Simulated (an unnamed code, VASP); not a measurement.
# SiNi: VASP beside the unnamed code, part 2 of 2

One calculation is typed for both programs; each brings its own data sets. How far apart do they land? The structure shown is the end of the unnamed-code relaxation below.

VASP 6.6.1 and the unnamed code.

So far. Step 4 (Comparison): The largest component of a force difference here is 15 meV/Å.

### 5. The unnamed code: relaxation, PBEsol

Level of this step: the unnamed code beside VASP: Kohn-Sham DFT, plane waves, PBEsol (unnamed code).

This run makes the geometry at which the two programs are then compared. The cell compared in this pair holds 89.87 Å³, against 86.13 Å³ for the pair before.

The structure compared here is the end of the unnamed-code relaxation.

input.yaml

```yaml
crystal:
  lattice:
    - [5.1112735619, 0.0, 0.0]
    - [0.0, 3.3477920068, 0.0]
    - [0.0, 0.0, 5.5186446263]
  atoms:
    - { symbol: Ni, position: [0.0092283221, 0.25, 0.1870318991] }
    - { symbol: Ni, position: [0.4907716779, 0.75, 0.6870318991] }
    - { symbol: Ni, position: [0.5092283221, 0.25, 0.3129681009] }
    - { symbol: Ni, position: [0.9907716779, 0.75, 0.8129681009] }
    - { symbol: Si, position: [0.3210584237, 0.75, 0.0862769018] }
    - { symbol: Si, position: [0.1789415763, 0.25, 0.5862769018] }
    - { symbol: Si, position: [0.8210584237, 0.75, 0.4137230982] }
    - { symbol: Si, position: [0.6789415763, 0.25, 0.9137230982] }
kpoints:
  mp_grid: { grid: [9, 13, 8] }
scf:
  occupations: { method: fermi_dirac, width: 0.05 }
hamiltonian:
  xc: pbesol
  pseudopotentials: { kind: paw, paw: { folder: soft_1 }, xc_functional: pbe }
basis:
  ecutwfc: 600
output:
  forces: true
  stress: true
  write_density: true
  write_potential: true
  elf: true
  volumetric_format: npy
relax:
  f_tol: 0.005
  max_steps: 70
  cell: { stress_tol: 0.02, p_target: 10 }
```

Command:

```sh
> dft run input.yaml --threads 4 --pin off --max-ram 10240MiB --backend cpu --events-out ev --progress --plain --runs-dir out
```

Numbers of over 12 decimals in the logs are rounded to 6 here.

Log:

```text
[...]
Crystal: 8 atoms, lattice volume = 94.432 Å³
Basis set: ecut = 600 eV, 3151 PW (Γ), exchange–correlation on 90×54×90 points (8 copies of the dense FFT grid, shifted against one another)
Bands: 53, of which v1, the nominal top of the filled ones, is band 44 counted from 1 (43 counted from 0)
Symmetry: 8 space group operations
[...]
k-points: 175 of 936
[...]
- [0.0, 0.0, 5.383307]
  atoms:
    - { symbol: Ni, position: [0.011678, 0.25, 0.184586] }
    - { symbol: Ni, position: [0.488322, 0.75, 0.684586] }
    - { symbol: Ni, position: [0.511678, 0.25, 0.315414] }
    - { symbol: Ni, position: [0.988322, 0.75, 0.815414] }
    - { symbol: Si, position: [0.323978, 0.75, 0.089975] }
    - { symbol: Si, position: [0.176022, 0.25, 0.589975] }
    - { symbol: Si, position: [0.823978, 0.75, 0.410025] }
    - { symbol: Si, position: [0.676022, 0.25, 0.910025] }
[key lines of the parts left out:]
SCF converged after 6 iterations
Free energy (F): -25710.509638 eV
Fermi energy:    15.937001 eV
P = ⅓ Tr σ = 10.0051 GPa (100.051 kbar)
```

Elapsed: 3.3 min, on 4 threads of Arm Neoverse V1, shared host; peak memory 1.3 GiB.

### 6. VASP: single point, PBEsol, pair 2

The same cell, functional, mesh and smearing now go to VASP, with its own data sets.

INCAR

```
SYSTEM = SiNi
PREC = Accurate
ENCUT = 600
EDIFF = 1E-06
NELM = 120
ISMEAR = -1
SIGMA = 0.05
LREAL = .FALSE.
ALGO = Normal
GGA = PS
NBANDS = 36
LASPH = .TRUE.
LORBIT = 11
LWAVE = .FALSE.
LCHARG = .FALSE.
ISIF = 2
GGA_COMPAT = .FALSE.
KPAR = 2
```

POSCAR

```
SiNi
1.0
    5.0100223451      0.0000000000      0.0000000000
    0.0000000000      3.3322305214      0.0000000000
    0.0000000000      0.0000000000      5.3833070572
Ni Si
4 4
Direct
    0.0116777733      0.2500000000      0.1845860008
    0.4883222267      0.7500000000      0.6845860008
    0.5116777733      0.2500000000      0.3154139992
    0.9883222267      0.7500000000      0.8154139992
    0.3239775837      0.7500000000      0.0899746620
    0.1760224163      0.2500000000      0.5899746620
    0.8239775837      0.7500000000      0.4100253380
    0.6760224163      0.2500000000      0.9100253380
```

KPOINTS

```
Automatic mesh
0
Gamma
9 13 8
0 0 0
```

The projector-augmented-wave data sets are Ni and Si (PBE family, release 64).

Command:

```sh
> mpirun -np 2 vasp_std
```

Log:

```text
[banner, memory and clock lines left out]
running    2 mpi-ranks, on    1 nodes
[...]
[... a notice as in an earlier step ...]

 LDA part: xc-table for (Slater+PW92), standard interpolation
 POSCAR, INCAR and KPOINTS ok, starting setup
[...]
entering main loop
       N       E                     dE             d eps       ncg     rms          rms(c)
DAV:   1     0.397250365678E+03    0.39725E+03   -0.26977E+04 12600   0.207E+03
DAV:   2    -0.239498612723E+02   -0.42120E+03   -0.40712E+03 12608   0.411E+02
DAV:   3    -0.587826474618E+02   -0.34833E+02   -0.33687E+02 13596   0.140E+02
DAV:   4    -0.601001344778E+02   -0.13175E+01   -0.13053E+01 15400   0.248E+01
[...]
DAV:  13    -0.521267701859E+02    0.28192E-04   -0.55708E-05 19528   0.587E-02    0.257E-02
DAV:  14    -0.521267697568E+02    0.42913E-06   -0.13680E-05 17428   0.247E-02    0.811E-03
DAV:  15    -0.521267694838E+02    0.27300E-06   -0.25308E-06  8260   0.247E-02
   1 F= -.52126769E+02 E0= -.52119137E+02  d E =-.152659E-01
```

OUTCAR, selected parts (step 6):

```text
  Total        5.7094560      5.6449131      5.6878845      0.0000000      0.0000000      0.0000000
  in kB      101.7844565    100.6338276    101.3998925      0.0000000      0.0000000      0.0000000
  external PRESSURE =     101.2727255 kB  Pullay stress =       0.0000000 kB

 POSITION                                       TOTAL-FORCE (eV/Angst)
 -----------------------------------------------------------------------------------
      0.05851      0.83306      0.99368         0.013843      0.000000     -0.007392
      2.44651      2.49917      3.68534        -0.013843      0.000000     -0.007392
      2.56352      0.83306      1.69797         0.013843      0.000000      0.007392
      4.95152      2.49917      4.38962        -0.013843     -0.000000      0.007392
      1.62313      2.49917      0.48436        -0.002573      0.000000      0.005237
      0.88188      0.83306      3.17601         0.002573      0.000000      0.005237
      4.12815      2.49917      2.20729        -0.002573      0.000000     -0.005237
      3.38689      0.83306      4.89895         0.002573      0.000000     -0.005237
 -----------------------------------------------------------------------------------
    total drift:                               -0.000000     -0.000000     -0.000000

  FREE ENERGIE OF THE ION-ELECTRON SYSTEM (eV)
  ---------------------------------------------------
  free  energy   TOTEN  =       -52.1267694838 eV

  energy  without entropy=      -52.1115035556  energy(sigma->0) =      -52.11913652

[... 1 part as in an earlier step ...]

[... 2 further parts left out ...]
[key lines of the parts left out:]
E-fermi :  11.4512
```

The run ends at a pressure of 10.13 GPa, with forces up to 0.016 eV/Å.

### 7. Differences

What differs besides the data sets and the points named for the pairs above, as far as they apply: the data sets hold 88 valence electrons in the unnamed code (on its PAW soft_1 files) and 56 in VASP. Total energies have different zeros and are not compared.

The two programs side by side:

```
      quantity  unnamed  VASP  difference
pressure (GPa)   10.01  10.13       -0.12
```

The largest component of a force difference here is 13 meV/Å.

### 8. Outcome

```
difference in pressure (single point, PBEsol, pair 1)  : -0.099 GPa
r.m.s. force difference (single point, PBEsol, pair 1) : 8.1 meV/Å
difference in pressure (single point, PBEsol, pair 2)  : -0.12 GPa
r.m.s. force difference (single point, PBEsol, pair 2) : 6.6 meV/Å
```

**Reading.** The r.m.s. force difference is 8.1 meV/Å (single point, PBEsol, pair 1), within the 12 meV/Å picked in this series as the mark of a large difference. The data sets hold unlike numbers of valence electrons (88 in the unnamed code and 56 in VASP), so part of the differences may come from the potentials. How closely two codes agree says nothing of how well the functional describes the real material.

[Lines on the potential files, build, host, timing and source positions are cut from VASP's logs without a mark.]

[Logs are printed without paths, hosts, clocks, repeated set-up lines and the standing remarks that a program may print on its own settings, such as how far it seeks lower states.]

[Hosts, paths, dates, database ids (printed as entryN), source tags and the programs' standing remarks are cut or masked in the printed files.]

[VASP runs that did not converge can be left out without a line of their own.]
